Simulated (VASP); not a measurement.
# Na3Ca (Pm-3m) in VASP: further runs

Runs on Na3Ca. Level: PBEsol. Tasks: single point.

All numbers are computed with VASP 6.6.1; they aren't measurements. Logs are shortened: lines on timing, memory, paths and dates and some standing lists are left out, and cuts for length are marked.

## Step 1: The cell of the first run

It takes space group Pm-3m (No. 221, cubic). The conventional cell has a = 5.355 Å, b = 5.355 Å, c = 5.355 Å, α = 90.00°, β = 90.00°, γ = 90.00°. Within 5.0 Å of Na (site symmetry 4/mmm) lie 8 Na at 3.79 Å and 4 Ca at 3.79 Å. Within 5.0 Å of Ca (site symmetry m-3m) lie 12 Na at 3.79 Å.

## Step 2: Single point, PBEsol

Input file INCAR:

```
PREC = Accurate ; ENCUT = 500
EDIFF = 1E-6 ; ISMEAR = 1
SIGMA = 0.1 ; LREAL = F
LASPH = T ; NELM = 120
ALGO = Normal ; ISIF = 2
LWAVE = F ; LCHARG = F
GGA = PS ; NBANDS = 24
GGA_COMPAT = F
```

Input file KPOINTS:

```
regular mesh
0
Gamma
  2 2 2
```

Input file POSCAR:

```
Na3Ca
1.0
    5.3546260000      0.0000000000      0.0000000000
    0.0000000000      5.3546260000      0.0000000000
    0.0000000000      0.0000000000      5.3546260000
Na Ca
3 1
Direct
    0.0000000000      0.5000000000      0.5000000000
    0.5000000000      0.0000000000      0.5000000000
    0.5000000000      0.5000000000      0.0000000000
    0.0000000000      0.0000000000      0.0000000000
```

Potentials or basis: VASP PAW PBE potentials, release 64 (Na_pv, Ca_sv).

Command:

```sh
> cat potpaw_PBE.64/Na_pv/POTCAR potpaw_PBE.64/Ca_sv/POTCAR > POTCAR
> mpirun -np 1 vasp_std > vasp.out
```

OUTCAR:

```text
PREC = Accurate
   ENCUT = 500
   EDIFF = 1E-6
   ISMEAR = 1
   LREAL = F
   LASPH = T
   NELM = 120
   ISIF = 2
   GGA = PS

 ion  position               nearest neighbor table
   1  0.000  0.500  0.500-
   2  0.500  0.000  0.500-
   3  0.500  0.500  0.000-
   4  0.000  0.000  0.000-

  LATTYP: Found a simple cubic cell.
 ALAT       =     5.3546260000

  Lattice vectors:

 A1 = (   5.3546260000,   0.0000000000,   0.0000000000)
 A2 = (   0.0000000000,   5.3546260000,   0.0000000000)
 A3 = (   0.0000000000,   0.0000000000,   5.3546260000)

Analysis of symmetry for initial positions (statically):
=====================================================================
 Subroutine PRICEL returns:
 Original cell was already a primitive cell.

 Routine SETGRP: Setting up the symmetry group for a
 simple cubic supercell.

 Subroutine GETGRP returns: Found 48 space group operations
 (whereof 48 operations were pure point group operations)
 out of a pool of 48 trial point group operations.

The static configuration has the point symmetry O_h .

Analysis of symmetry for dynamics (positions and initial velocities):
=====================================================================
 Subroutine PRICEL returns:
 Original cell was already a primitive cell.

 Routine SETGRP: Setting up the symmetry group for a
 simple cubic supercell.

 Subroutine GETGRP returns: Found 48 space group operations
 (whereof 48 operations were pure point group operations)
 out of a pool of 48 trial point group operations.

The dynamic configuration has the point symmetry O_h .

 Subroutine INISYM returns: Found 48 space group operations
 (whereof 48 operations are pure point group operations),
 and found     1 'primitive' translations

----------------------------------------------------------------------------------------

                                     Primitive cell

  volume of cell :     153.5279

  direct lattice vectors                    reciprocal lattice vectors
     5.354626000  0.000000000  0.000000000     0.186754406  0.000000000  0.000000000
     0.000000000  5.354626000  0.000000000     0.000000000  0.186754406  0.000000000
     0.000000000  0.000000000  5.354626000     0.000000000  0.000000000  0.186754406

  length of vectors
     5.354626000  5.354626000  5.354626000     0.186754406  0.186754406  0.186754406

  position of ions in fractional coordinates (direct lattice)
     0.000000000  0.500000000  0.500000000
[... 60 lines left out ...]
   NELM   =    120;   NELMIN=  2; NELMDL= -5     # of ELM steps
   EDIFF  = 0.1E-05   stopping-criterion for ELM
   LREAL  =      F    real-space projection
   EDIFFG = 0.1E-04   stopping-criterion for IOM
   NSW    =      0    number of steps for IOM
   IBRION =     -1    ionic relax: 0-MD 1-quasi-New 2-CG
   NFREE  =      0    steps in history (QN), initial steepest desc. (CG)
   ISIF   =      2    stress and relaxation
   ISYM   =      2    0-nonsym 1-usesym 2-fastsym
   POTIM  = 0.5000    time-step for ionic-motion
   TEBEG  =    0.0;   TEEND  =   0.0 temperature during run
   PSTRESS=    0.0 pullay stress
   NELECT =      31.0000    total number of electrons
   NUPDOWN=      -1.0000    fix difference up-down
   EMIN   =  10.00;   EMAX   =-10.00  energy-range for DOS
   EFERMI =   0.00;   METHOD = LEGACY
   ISMEAR =     1;   SIGMA  =   0.10  broadening in eV -4-tet -1-fermi 0-gaus
   EFERMI_NEDOS =   21; number of points for ismear=-14 and -15
   IALGO  =     38    algorithm
   IMIX   =      4    mixing-type and parameters
     AMIX     =   0.40;   BMIX     =  1.00
     AMIX_MAG =   1.60;   BMIX_MAG =  1.00
  volume/ion in A,a.u.               =      38.38       259.01
  Fermi-wavevector in a.u.,A,eV,Ry     =   0.960431  1.814952 12.550396  0.922428
  Thomas-Fermi vector in A             =   2.089715
   LORBIT       =      0    0 simple, 1 ext, 2 COOP (PROOUT), +10 PAW based schemes
   GGA     = PS    functional components
   LHFCALC =     F    Hartree Fock is set to
   AEXX    =    0.0000 exact exchange contribution
   IVDW    =     0    specifies the selected vdW correction
   LEPSILON=     F    determine dielectric tensor
   LRPA    =     F    only Hartree local field effects (RPA)
 non-spin polarized calculation
 Methfessel and Paxton  Order N= 1 SIGMA  =   0.10
  energy-cutoff  :      500.00
  volume of cell :      153.53
 maximum number of plane-waves:      3948
 NGX is ok and might be reduce to    40
   NGX = 19   NGY = 19   NGZ = 19

 number of electron      30.9999923 magnetization

 Free energy of the ion-electron system (eV)
  ---------------------------------------------------
  ext. energy  EPLUGINS =         0.00000000
  ---------------------------------------------------
  free energy    TOTEN  =        -6.32557603 eV

  energy without entropy =       -6.31787263  energy(sigma->0) =       -6.32300823

 E-fermi :   0.7480     XC(G=0):  -6.8880

 val. band max:       -0.0670280724   @ k =   0.5000   0.5000   0.0000
 cond. band min:       0.7667412017   @ k =   0.5000   0.5000   0.5000
 fundamental gap:      0.8337692740
 Fermi energy:         0.7479819972

 k-point     1 :       0.0000    0.0000    0.0000
  band No.  band energies     occupation
      1     -42.0136      2.00000
      2     -23.7300      2.00000
      3     -23.7300      2.00000
      4     -23.7300      2.00000
      5     -23.7167      2.00000
      6     -23.7167      2.00000
[... 97 lines left out ...]
     23       2.9932      0.00000
     24       4.4387      0.00000

------------------------ aborting loop because EDIFF is reached ----------------------------------------

  FORCE on cell =-STRESS in cart. coord.  units (eV):
  Direction    XX          YY          ZZ          XY          YZ          ZX
  --------------------------------------------------------------------------------------
  -------------------------------------------------------------------------------------
  Total       -0.3957249     -0.3957249     -0.3957249     -0.0000000      0.0000000     -0.0000000
  in kB       -4.1296817     -4.1296817     -4.1296817     -0.0000000      0.0000000     -0.0000000
  external PRESSURE =      -4.1296817 kB  Pullay stress =       0.0000000 kB

 VOLUME and BASIS-vectors are now :
 -----------------------------------------------------------------------------
  energy-cutoff  :      500.00
  volume of cell :      153.53
      direct lattice vectors                 reciprocal lattice vectors
     5.354626000  0.000000000  0.000000000     0.186754406  0.000000000  0.000000000
     0.000000000  5.354626000  0.000000000     0.000000000  0.186754406  0.000000000
     0.000000000  0.000000000  5.354626000     0.000000000  0.000000000  0.186754406

 POSITION                                       TOTAL-FORCE (eV/Angst)
 -----------------------------------------------------------------------------------
      0.00000      2.67731      2.67731         0.000000      0.000000      0.000000
      2.67731      0.00000      2.67731         0.000000      0.000000      0.000000
      2.67731      2.67731      0.00000         0.000000      0.000000      0.000000
      0.00000      0.00000      0.00000         0.000000      0.000000      0.000000
 -----------------------------------------------------------------------------------
    total drift:                               -0.000000      0.000000     -0.000000

  FREE ENERGIE OF THE ION-ELECTRON SYSTEM (eV)
  ---------------------------------------------------
  free  energy   TOTEN  =        -6.3255760332 eV

  energy  without entropy=       -6.3178726322  energy(sigma->0) =       -6.32300823
```

It took 10 s on 1 thread of Intel Xeon 8481C, shared host; peak memory 0.23 GiB.

What came out:

| Item | Value |
| --- | --- |
| Free energy | -6.3256 eV |
| Pressure | -0.4 GPa |
| Band gap on the k mesh | zero (an odd number of electrons rules out a gap without spin polarisation) |

Caveat: the k points lie up to 0.59 Å⁻¹ apart, too coarse for converged energies and pressures of a metal; the PAW data sets were made with another functional, which shifts forces and pressure a little.

(Part 1 of 2 ends here.)

The gap in the log of VASP goes by the Fermi energy; the results here count the filled bands.